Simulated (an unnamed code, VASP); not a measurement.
# CuF2 (CuF2 monolayer): VASP beside the unnamed code, part 2 of 2

One calculation is typed for both programs; each brings its own data sets. How far apart do they land? The cell is taken from a series of runs on this material, whose earlier steps may have relaxed, scaled, displaced or heated it; both programs get it as it stands.

VASP 6.6.1 and the unnamed code.

So far: Set-up; the unnamed code: single point, r2SCAN, DFT+U.

### 3. VASP: single point, r2SCAN, DFT+U

Level of this step: r2SCAN, DFT+U (Cu d 3.9 eV), spin-polarised from a ferrimagnetic start; plane waves and PAW (Cu, F) (VASP).

The same cell, functional, mesh and smearing now go to VASP, with its own data sets.

Lines of VASP's logs that name or quote its potential files are left out.

INCAR

```
SYSTEM = CuF2
PREC = Accurate
ENCUT = 580
EDIFF = 1E-06
NELM = 200
ISMEAR = -1
SIGMA = 0.03
LREAL = .FALSE.
ALGO = Normal
METAGGA = R2SCAN
LASPH = .TRUE.
NBANDS = 52
ISPIN = 2
MAGMOM = 0.8 0.8 -0.79 0.07 0.07 -0.07 0.08 0 0
LDAU = .TRUE.
LDAUTYPE = 2
LDAUL = 2 -1
LDAUU = 3.9 0
LDAUJ = 0 0
LDAUPRINT = 1
LMAXMIX = 4
LORBIT = 11
LWAVE = .FALSE.
LCHARG = .FALSE.
ISIF = 2
GGA_COMPAT = .FALSE.
LMIXTAU = .TRUE.
KPAR = 2
```

POSCAR

```
CuF2
1.0
    3.6208140600      0.0000000000      0.0000000000
    0.0000000000     11.1983940000      0.0000000000
    0.0000000000      0.0000000000     15.0000000000
Cu F
3 6
Direct
    0.0000000000      1.0000000000      0.5000000000
    0.0000000000      0.3333333333      0.5000000000
    0.0000000000      0.6666666667      0.5000000000
    0.5000000000      1.0000000000      0.5000000000
    0.5000000000      0.3333333333      0.5000000000
    0.5000000000      0.6666666667      0.5000000000
    0.0000000000      0.1666666667      0.5000000000
    0.0000000000      0.5000000000      0.5000000000
    0.0000000000      0.8333333333      0.5000000000
```

KPOINTS

```
Automatic mesh
0
Gamma
7 3 1
0 0 0
```

PAW data sets: Cu and F (PBE family, release 64).

On the command line:

```
$ mpirun -np 2 vasp_std
```

Numbers of over 12 decimals in the logs are rounded to 6 here.

Output:

```text
[banner, memory and clock lines left out]
running    2 mpi-ranks, on    1 nodes
 distrk:  each k-point on    1 cores,    2 groups
 distr:  one band on    1 cores,    1 groups

 POSCAR found type information on POSCAR CuF
 POSCAR found :  2 types and       9 ions
|                                                                             |
|               ----> ADVICE to this user running VASP <----                  |
|                                                                             |
|     You enforced a specific xc type in the INCAR file but a different       |
|     [... a line on the potential file left out ...]
|     I HOPE YOU KNOW WHAT YOU ARE DOING!                                     |
|                                                                             |

 LDA part: xc-table for (None), standard interpolation
 POSCAR, INCAR and KPOINTS ok, starting setup
 FFT: planning ... GRIDC
 FFT: planning ... GRID_SOFT
 FFT: planning ... GRID
 WAVECAR not read
 entering main loop
       N       E                     dE             d eps       ncg     rms          rms(c)
DAV:   1     0.852945440127E+03    0.85295E+03   -0.29974E+04  1664   0.128E+03
DAV:   2     0.101400836073E+03   -0.75154E+03   -0.67100E+03  2028   0.328E+02
DAV:   3    -0.776209893141E+02   -0.17902E+03   -0.17604E+03  2316   0.191E+02
DAV:   4    -0.878031425218E+02   -0.10182E+02   -0.10153E+02  2216   0.618E+01
DAV:   5    -0.879930167637E+02   -0.18987E+00   -0.18975E+00  2372   0.831E+00    0.178E+01
DAV:   6    -0.729778638403E+02    0.15015E+02   -0.52136E+01  2628   0.108E+02    0.650E+00
DAV:   7    -0.657652011351E+02    0.72127E+01   -0.84840E+00  2572   0.273E+01    0.435E+00
DAV:   8    -0.687520346400E+02   -0.29868E+01   -0.11452E+00  2272   0.211E+01    0.266E+00
DAV:   9    -0.642604428907E+02    0.44916E+01   -0.14399E+00  2324   0.172E+01    0.153E+00
DAV:  10    -0.641847246779E+02    0.75718E-01   -0.34623E-01  2348   0.573E+00    0.681E-01
DAV:  11    -0.641399416493E+02    0.44783E-01   -0.72648E-02  2144   0.308E+00    0.233E-01
DAV:  12    -0.638055505252E+02    0.33439E+00   -0.38694E-02  2120   0.189E+00    0.141E-01
DAV:  13    -0.632802886121E+02    0.52526E+00   -0.14486E-01  1776   0.278E+00    0.142E-01
DAV:  14    -0.632620967497E+02    0.18192E-01   -0.12427E-01  1736   0.247E+00    0.170E-01
[...]
DAV:  30    -0.632783188495E+02   -0.11627E-02   -0.18969E-04  1684   0.937E-02    0.308E-03
DAV:  31    -0.632784061471E+02   -0.87298E-04   -0.27169E-05  1696   0.435E-02    0.239E-03
DAV:  32    -0.632784129714E+02   -0.68243E-05   -0.70023E-06  1560   0.232E-02    0.248E-03
DAV:  33    -0.632784360724E+02   -0.23101E-04   -0.10703E-05  1572   0.277E-02    0.371E-03
DAV:  34    -0.632784961121E+02   -0.60040E-04   -0.23589E-05  1684   0.405E-02    0.212E-03
DAV:  35    -0.632784992942E+02   -0.31821E-05   -0.89268E-06  1560   0.257E-02    0.673E-04
DAV:  36    -0.632785003722E+02   -0.10780E-05   -0.77216E-06  1552   0.243E-02    0.451E-04
DAV:  37    -0.632785004000E+02   -0.27756E-07   -0.59711E-06  1552   0.204E-02
   1 F= -.63278500E+02 E0= -.63278500E+02  d E =-.284675E-11  mag=     1.0000
```

OUTCAR, selected parts (step 3):

```text
ion  position               nearest neighbor table
   1  0.000  0.000  0.500-   4 1.81   4 1.81   9 1.87   7 1.87
   2  0.000  0.333  0.500-   5 1.81   5 1.81   7 1.87   8 1.87
   3  0.000  0.667  0.500-   6 1.81   6 1.81   9 1.87   8 1.87
   4  0.500  0.000  0.500-   1 1.81   1 1.81
   5  0.500  0.333  0.500-   2 1.81   2 1.81
   6  0.500  0.667  0.500-   3 1.81   3 1.81
   7  0.000  0.167  0.500-   2 1.87   1 1.87
   8  0.000  0.500  0.500-   2 1.87   3 1.87
   9  0.000  0.833  0.500-   3 1.87   1 1.87

  LATTYP: Found a simple orthorhombic cell.
 ALAT       =     3.6208140600
 B/A-ratio  =     3.0927835052
 C/A-ratio  =     4.1427148015

 Subroutine GETGRP returns: Found  8 space group operations
 (whereof  8 operations were pure point group operations)

The static configuration has the point symmetry D_2h.

 Found      8 irreducible k-points:

   k-points           NKPTS =      8   k-points in BZ     NKDIM =      8   number of bands    NBANDS=     52

   dimension x,y,z NGX =    28 NGY =   90 NGZ =  120
   dimension x,y,z NGXF=    56 NGYF=  180 NGZF=  240

   ENCUT  =  580.0 eV  42.63 Ry    6.53 a.u.   7.11 21.99 29.46*2*pi/ulx,y,z

   NELECT =      75.0000    total number of electrons

 k-points in reciprocal lattice and weights: Automatic mesh
   0.00000000  0.00000000  0.00000000       0.048
   0.14285714  0.00000000  0.00000000       0.095
   0.28571429  0.00000000  0.00000000       0.095
   0.42857143  0.00000000  0.00000000       0.095
   0.00000000  0.33333333  0.00000000       0.095
   0.14285714  0.33333333  0.00000000       0.190
   0.28571429  0.33333333  0.00000000       0.190
   0.42857143  0.33333333  0.00000000       0.190

atom =   1  type =  1  l = 2

 onsite density matrix

spin component  1

  0.9900  0.0000  0.0000  0.0000  0.0000
  0.0000  0.9808  0.0000  0.0000  0.0000
  0.0000  0.0000  0.9672  0.0000 -0.0017
  0.0000  0.0000  0.0000  0.9828  0.0000
  0.0000  0.0000 -0.0017  0.0000  1.0416

spin component  2

  0.9898  0.0000  0.0000  0.0000  0.0000
  0.0000  0.9794  0.0000  0.0000  0.0000
  0.0000  0.0000  0.9585  0.0000  0.0091
  0.0000  0.0000  0.0000  0.9815  0.0000
  0.0000  0.0000  0.0091  0.0000  0.2174

 occupancies and eigenvectors

  o =  0.2173  v =  0.0000  0.0000  0.0000  0.0000  0.0000  0.0000  0.0000 -0.0123  0.0000  0.9999      0.0000  0.0000  0.0000  0.0000  0.0000  0.0000  0.0000  0.0000  0.0000  0.0000
  o =  0.9586  v =  0.0000  0.0000  0.0000  0.0000  0.0000  0.0000  0.0000 -0.9999  0.0000 -0.0123      0.0000  0.0000  0.0000  0.0000  0.0000  0.0000  0.0000  0.0000  0.0000  0.0000
  o =  0.9672  v =  0.0000  0.0000 -0.9997  0.0000 -0.0225  0.0000  0.0000  0.0000  0.0000  0.0000      0.0000  0.0000  0.0000  0.0000  0.0000  0.0000  0.0000  0.0000  0.0000  0.0000
  o =  0.9794  v =  0.0000  0.0000  0.0000  0.0000  0.0000  0.0000  1.0000  0.0000  0.0000  0.0000      0.0000  0.0000  0.0000  0.0000  0.0000  0.0000  0.0000  0.0000  0.0000  0.0000
  o =  0.9808  v =  0.0000  1.0000  0.0000  0.0000  0.0000  0.0000  0.0000  0.0000  0.0000  0.0000      0.0000  0.0000  0.0000  0.0000  0.0000  0.0000  0.0000  0.0000  0.0000  0.0000
  o =  0.9815  v =  0.0000  0.0000  0.0000  0.0000  0.0000  0.0000  0.0000  0.0000 -1.0000  0.0000      0.0000  0.0000  0.0000  0.0000  0.0000  0.0000  0.0000  0.0000  0.0000  0.0000
  o =  0.9828  v =  0.0000  0.0000  0.0000  1.0000  0.0000  0.0000  0.0000  0.0000  0.0000  0.0000      0.0000  0.0000  0.0000  0.0000  0.0000  0.0000  0.0000  0.0000  0.0000  0.0000
  o =  0.9898  v =  0.0000  0.0000  0.0000  0.0000  0.0000  1.0000  0.0000  0.0000  0.0000  0.0000      0.0000  0.0000  0.0000  0.0000  0.0000  0.0000  0.0000  0.0000  0.0000  0.0000
  o =  0.9900  v =  1.0000  0.0000  0.0000  0.0000  0.0000  0.0000  0.0000  0.0000  0.0000  0.0000      0.0000  0.0000  0.0000  0.0000  0.0000  0.0000  0.0000  0.0000  0.0000  0.0000
  o =  1.0416  v =  0.0000  0.0000 -0.0225  0.0000  0.9997  0.0000  0.0000  0.0000  0.0000  0.0000      0.0000  0.0000  0.0000  0.0000  0.0000  0.0000  0.0000  0.0000  0.0000  0.0000

atom =   2  type =  1  l = 2

 onsite density matrix

spin component  1

spin component  2

 occupancies and eigenvectors

  o =  0.2173  v =  0.0000  0.0000  0.0000  0.0000  0.0000  0.0000  0.0000 -0.0123 -0.0000  0.9999      0.0000  0.0000  0.0000  0.0000  0.0000  0.0000  0.0000  0.0000  0.0000  0.0000
  o =  0.9586  v =  0.0000  0.0000  0.0000  0.0000  0.0000  0.0000  0.0000  0.9999 -0.0000  0.0123      0.0000  0.0000  0.0000  0.0000  0.0000  0.0000  0.0000  0.0000  0.0000  0.0000
[...]
o =  0.9808  v =  0.0000  0.0000  0.0000  0.0000  0.0000  0.0000  1.0000  0.0000  0.0000  0.0000      0.0000  0.0000  0.0000  0.0000  0.0000  0.0000  0.0000  0.0000  0.0000  0.0000
  o =  0.9815  v =  0.0000  0.0000 -0.0000 -1.0000 -0.0000  0.0000  0.0000  0.0000  0.0000  0.0000      0.0000  0.0000  0.0000  0.0000  0.0000  0.0000  0.0000  0.0000  0.0000  0.0000
  o =  0.9827  v =  0.0000  0.0000  0.0000  0.0000  0.0000  0.0000  0.0000  0.0000 -1.0000 -0.0000      0.0000  0.0000  0.0000  0.0000  0.0000  0.0000  0.0000  0.0000  0.0000  0.0000
  o =  0.9897  v =  1.0000  0.0000  0.0000  0.0000  0.0000  0.0000  0.0000  0.0000  0.0000  0.0000      0.0000  0.0000  0.0000  0.0000  0.0000  0.0000  0.0000  0.0000  0.0000  0.0000
  o =  0.9899  v =  0.0000  0.0000  0.0000  0.0000  0.0000  1.0000  0.0000  0.0000  0.0000  0.0000      0.0000  0.0000  0.0000  0.0000  0.0000  0.0000  0.0000  0.0000  0.0000  0.0000
  o =  1.0380  v =  0.0000  0.0000  0.0000  0.0000  0.0000  0.0000  0.0000  0.0262  0.0000 -0.9997      0.0000  0.0000  0.0000  0.0000  0.0000  0.0000  0.0000  0.0000  0.0000  0.0000

 average (electrostatic) potential at core
       1 -81.4157       2 -81.4157       3 -81.4089       4 -87.6221       5 -87.6221
       6 -87.6560       7 -87.2030       8 -87.3042       9 -87.3042

 E-fermi :  -5.1017

 spin component 1
 k-point     1 :       0.0000    0.0000    0.0000
  band No.  band energies     occupation
    ...
     34      -7.4894      1.00000
     35      -7.2814      1.00000
     36      -7.1399      1.00000
     37      -7.1375      1.00000
     38      -7.1025      1.00000
     39      -3.0779      0.00000
     40      -0.5076      0.00000
     41       1.0493      0.00000
     42       1.0644      0.00000
     43       1.1178      0.00000
    ...

 k-point     2 :       0.1429    0.0000    0.0000
  band No.  band energies     occupation
    ...
     34      -7.3846      1.00000
     35      -7.2677      1.00000
     36      -7.1617      1.00000
     37      -7.0985      1.00000
     38      -6.9940      1.00000
     39      -2.7358      0.00000
     40      -0.1434      0.00000
     41       1.2539      0.00000
     42       1.3030      0.00000
     43       1.3573      0.00000
    ...

 k-point     3 :       0.2857    0.0000    0.0000
  band No.  band energies     occupation
    ...
     34      -7.2724      1.00000
     35      -7.1340      1.00000
     36      -7.1096      1.00000
     37      -7.0912      1.00000
     38      -6.3097      1.00000
     39      -2.1197      0.00000
     40       0.8186      0.00000
     41       1.7998      0.00000
     42       2.0467      0.00000
     43       2.0897      0.00000
    ...

 k-point     4 :       0.4286    0.0000    0.0000
  band No.  band energies     occupation
    ...
     34      -7.0901      1.00000
     35      -7.0091      1.00000
     36      -6.9741      1.00000
     37      -6.8113      1.00000
     38      -5.8216      1.00000
     39      -1.7388      0.00000
     40       2.0522      0.00000
     41       2.5609      0.00000
     42       2.9588      0.00000
     43       2.9908      0.00000
    ...

 k-point     5 :       0.0000    0.3333    0.0000
  band No.  band energies     occupation
    ...
     34      -7.4773      1.00000
     35      -7.4293      1.00000
     36      -7.2869      1.00000
     37      -7.0479      1.00000
     38      -7.0081      1.00000
     39      -3.0735      0.00000
     40      -0.3064      0.00000
     41       0.2605      0.00000
     42       1.1723      0.00000
     43       1.4902      0.00000
    ...

 k-point     6 :       0.1429    0.3333    0.0000
  band No.  band energies     occupation
    ...
     34      -7.4475      1.00000
     35      -7.3243      1.00000
     36      -7.1372      1.00000
     37      -7.0393      1.00000
     38      -7.0038      1.00000
     39      -2.7328      0.00000
     40       0.0336      0.00000
     41       0.5493      0.00000
     42       1.3589      0.00000
     43       1.6672      0.00000
    ...

  Total        8.3221300      0.6259330     -0.2654398      0.0000000      0.0000000      0.0000000
  in kB       21.9225895      1.6488654     -0.6992355      0.0000000      0.0000000      0.0000000
  external PRESSURE =       7.6240731 kB  Pullay stress =       0.0000000 kB

  energy-cutoff  :      580.00
  volume of cell :      608.21
      direct lattice vectors                 reciprocal lattice vectors
     3.620814060  0.000000000  0.000000000     0.276180987  0.000000000  0.000000000
     0.000000000 11.198394000  0.000000000     0.000000000  0.089298519  0.000000000
     0.000000000  0.000000000 15.000000000     0.000000000  0.000000000  0.066666667

 POSITION                                       TOTAL-FORCE (eV/Angst)
 -----------------------------------------------------------------------------------
      0.00000      0.00000      7.50000         0.000000     -0.055797      0.000000
      0.00000      3.73280      7.50000         0.000000      0.055797      0.000000
      0.00000      7.46560      7.50000         0.000000     -0.000000      0.000000
      1.81041      0.00000      7.50000         0.000000     -0.024619      0.000000
      1.81041      3.73280      7.50000         0.000000      0.024619      0.000000
      1.81041      7.46560      7.50000         0.000000     -0.000000      0.000000
      0.00000      1.86640      7.50000         0.000000     -0.000000      0.000000
      0.00000      5.59920      7.50000         0.000000     -0.013405      0.000000
      0.00000      9.33199      7.50000         0.000000      0.013405      0.000000
 -----------------------------------------------------------------------------------
    total drift:                               -0.000000     -0.000002      0.000000

  FREE ENERGIE OF THE ION-ELECTRON SYSTEM (eV)
  ---------------------------------------------------
  free  energy   TOTEN  =       -63.2785004000 eV

  energy  without entropy=      -63.2785004000  energy(sigma->0) =      -63.27850040

 total charge
# of ion       s       p       d       tot
------------------------------------------
    1        0.339   0.405   9.069   9.813
    2        0.339   0.405   9.069   9.813
    3        0.339   0.404   9.073   9.816
    4        1.730   4.430   0.000   6.161
    5        1.730   4.430   0.000   6.161
    6        1.730   4.429   0.000   6.160
    7        1.730   4.411   0.000   6.141
    8        1.731   4.405   0.000   6.137
    9        1.731   4.405   0.000   6.137
--------------------------------------------------
tot         11.403  27.725  27.211  66.338

 magnetization (x)
# of ion       s       p       d       tot
------------------------------------------
    1        0.003   0.005   0.836   0.844
    2        0.003   0.005   0.836   0.844
    3        0.002  -0.001  -0.824  -0.823
    4        0.006   0.061   0.000   0.067
    5        0.006   0.061   0.000   0.067
    6       -0.006  -0.058   0.000  -0.064
    7        0.006   0.069   0.000   0.075
    8        0.000   0.001   0.000   0.001
    9        0.000   0.001   0.000   0.001
--------------------------------------------------
tot          0.019   0.144   0.847   1.011

[... 6 further parts left out ...]
```

The magnetic state follows from one typed start and may not be the lowest.

### 4. Differences

Known differences besides the potentials themselves: VASP starts from the moments at which the unnamed code ended; U acts on the PAW sphere in VASP and on atomic orbitals in the unnamed code, so only states and trends compare; VASP keeps PBE cores, the unnamed code makes them for the functional; the data sets hold 99 valence electrons in the unnamed code (on its default PAW (the set named soft_2) files) and 75 in VASP; the cutoff is 500 eV in the unnamed code and 580 eV in VASP; site moments are counted in spheres of each program's own size. Total energies have different zeros and are not compared.

Compared:

```csv
quantity,unnamed code,VASP,difference
gap on the k mesh (eV),2.170,2.557,-0.387
total moment (μB),1.00,1.00,0.00
moment on Cu1 (μB),0.80,0.84,-0.04
moment on Cu2 (μB),0.80,0.84,-0.04
moment on Cu3 (μB),-0.79,-0.82,+0.03
moment on F7 (μB),0.08,0.07,+0.01
moment on F4 (μB),0.07,0.07,+0.01
moment on F5 (μB),0.07,0.07,+0.01
moment on F6 (μB),-0.07,-0.06,-0.01
```

A gap on the mesh is an upper bound, since the band edges may lie between its points. Where the cell holds vacuum, a pressure given here is an average over it and none of the material.

### 5. Further runs

Further runs change the set-up of one program: the unnamed code's method, potentials or start, or VASP's data sets, cutoff or form of LDA. The table gives the unnamed code less VASP for each quantity, since a change that brings one quantity closer may part another.

```csv
run,gap on the k mesh (eV),total moment (μB)
as above,-0.39,0
VASP with the data sets Cu_sv_GW and F and a cutoff of 670 eV,-0.66,0
```

### 6. Summary of results

* difference in gap on the k mesh (single point, r2SCAN, DFT+U): -0.39 eV

The difference in gap on the k mesh is -0.39 eV (single point, r2SCAN, DFT+U). The data sets hold unlike numbers of valence electrons (99 in the unnamed code and 75 in VASP), so part of the differences may come from the potentials. Single point, r2SCAN, DFT+U, VASP with the data sets Cu_sv_GW and F and a cutoff of 670 eV: the difference in gap on the k mesh goes from -0.39 to -0.66 eV. How closely two codes agree says nothing of how well the functional describes the real material.

[Lines on the potential files, build, host, timing and source positions are cut from VASP's logs without a mark.]

[Logs are printed without paths, hosts, clocks, repeated set-up lines and the standing remarks that a program may print on its own settings, such as how far it seeks lower states.]

[Hosts, paths, dates, database ids (printed as entryN), source tags and the programs' standing remarks are cut or masked in the printed files.]

[VASP runs that did not converge can be left out without a line of their own.]
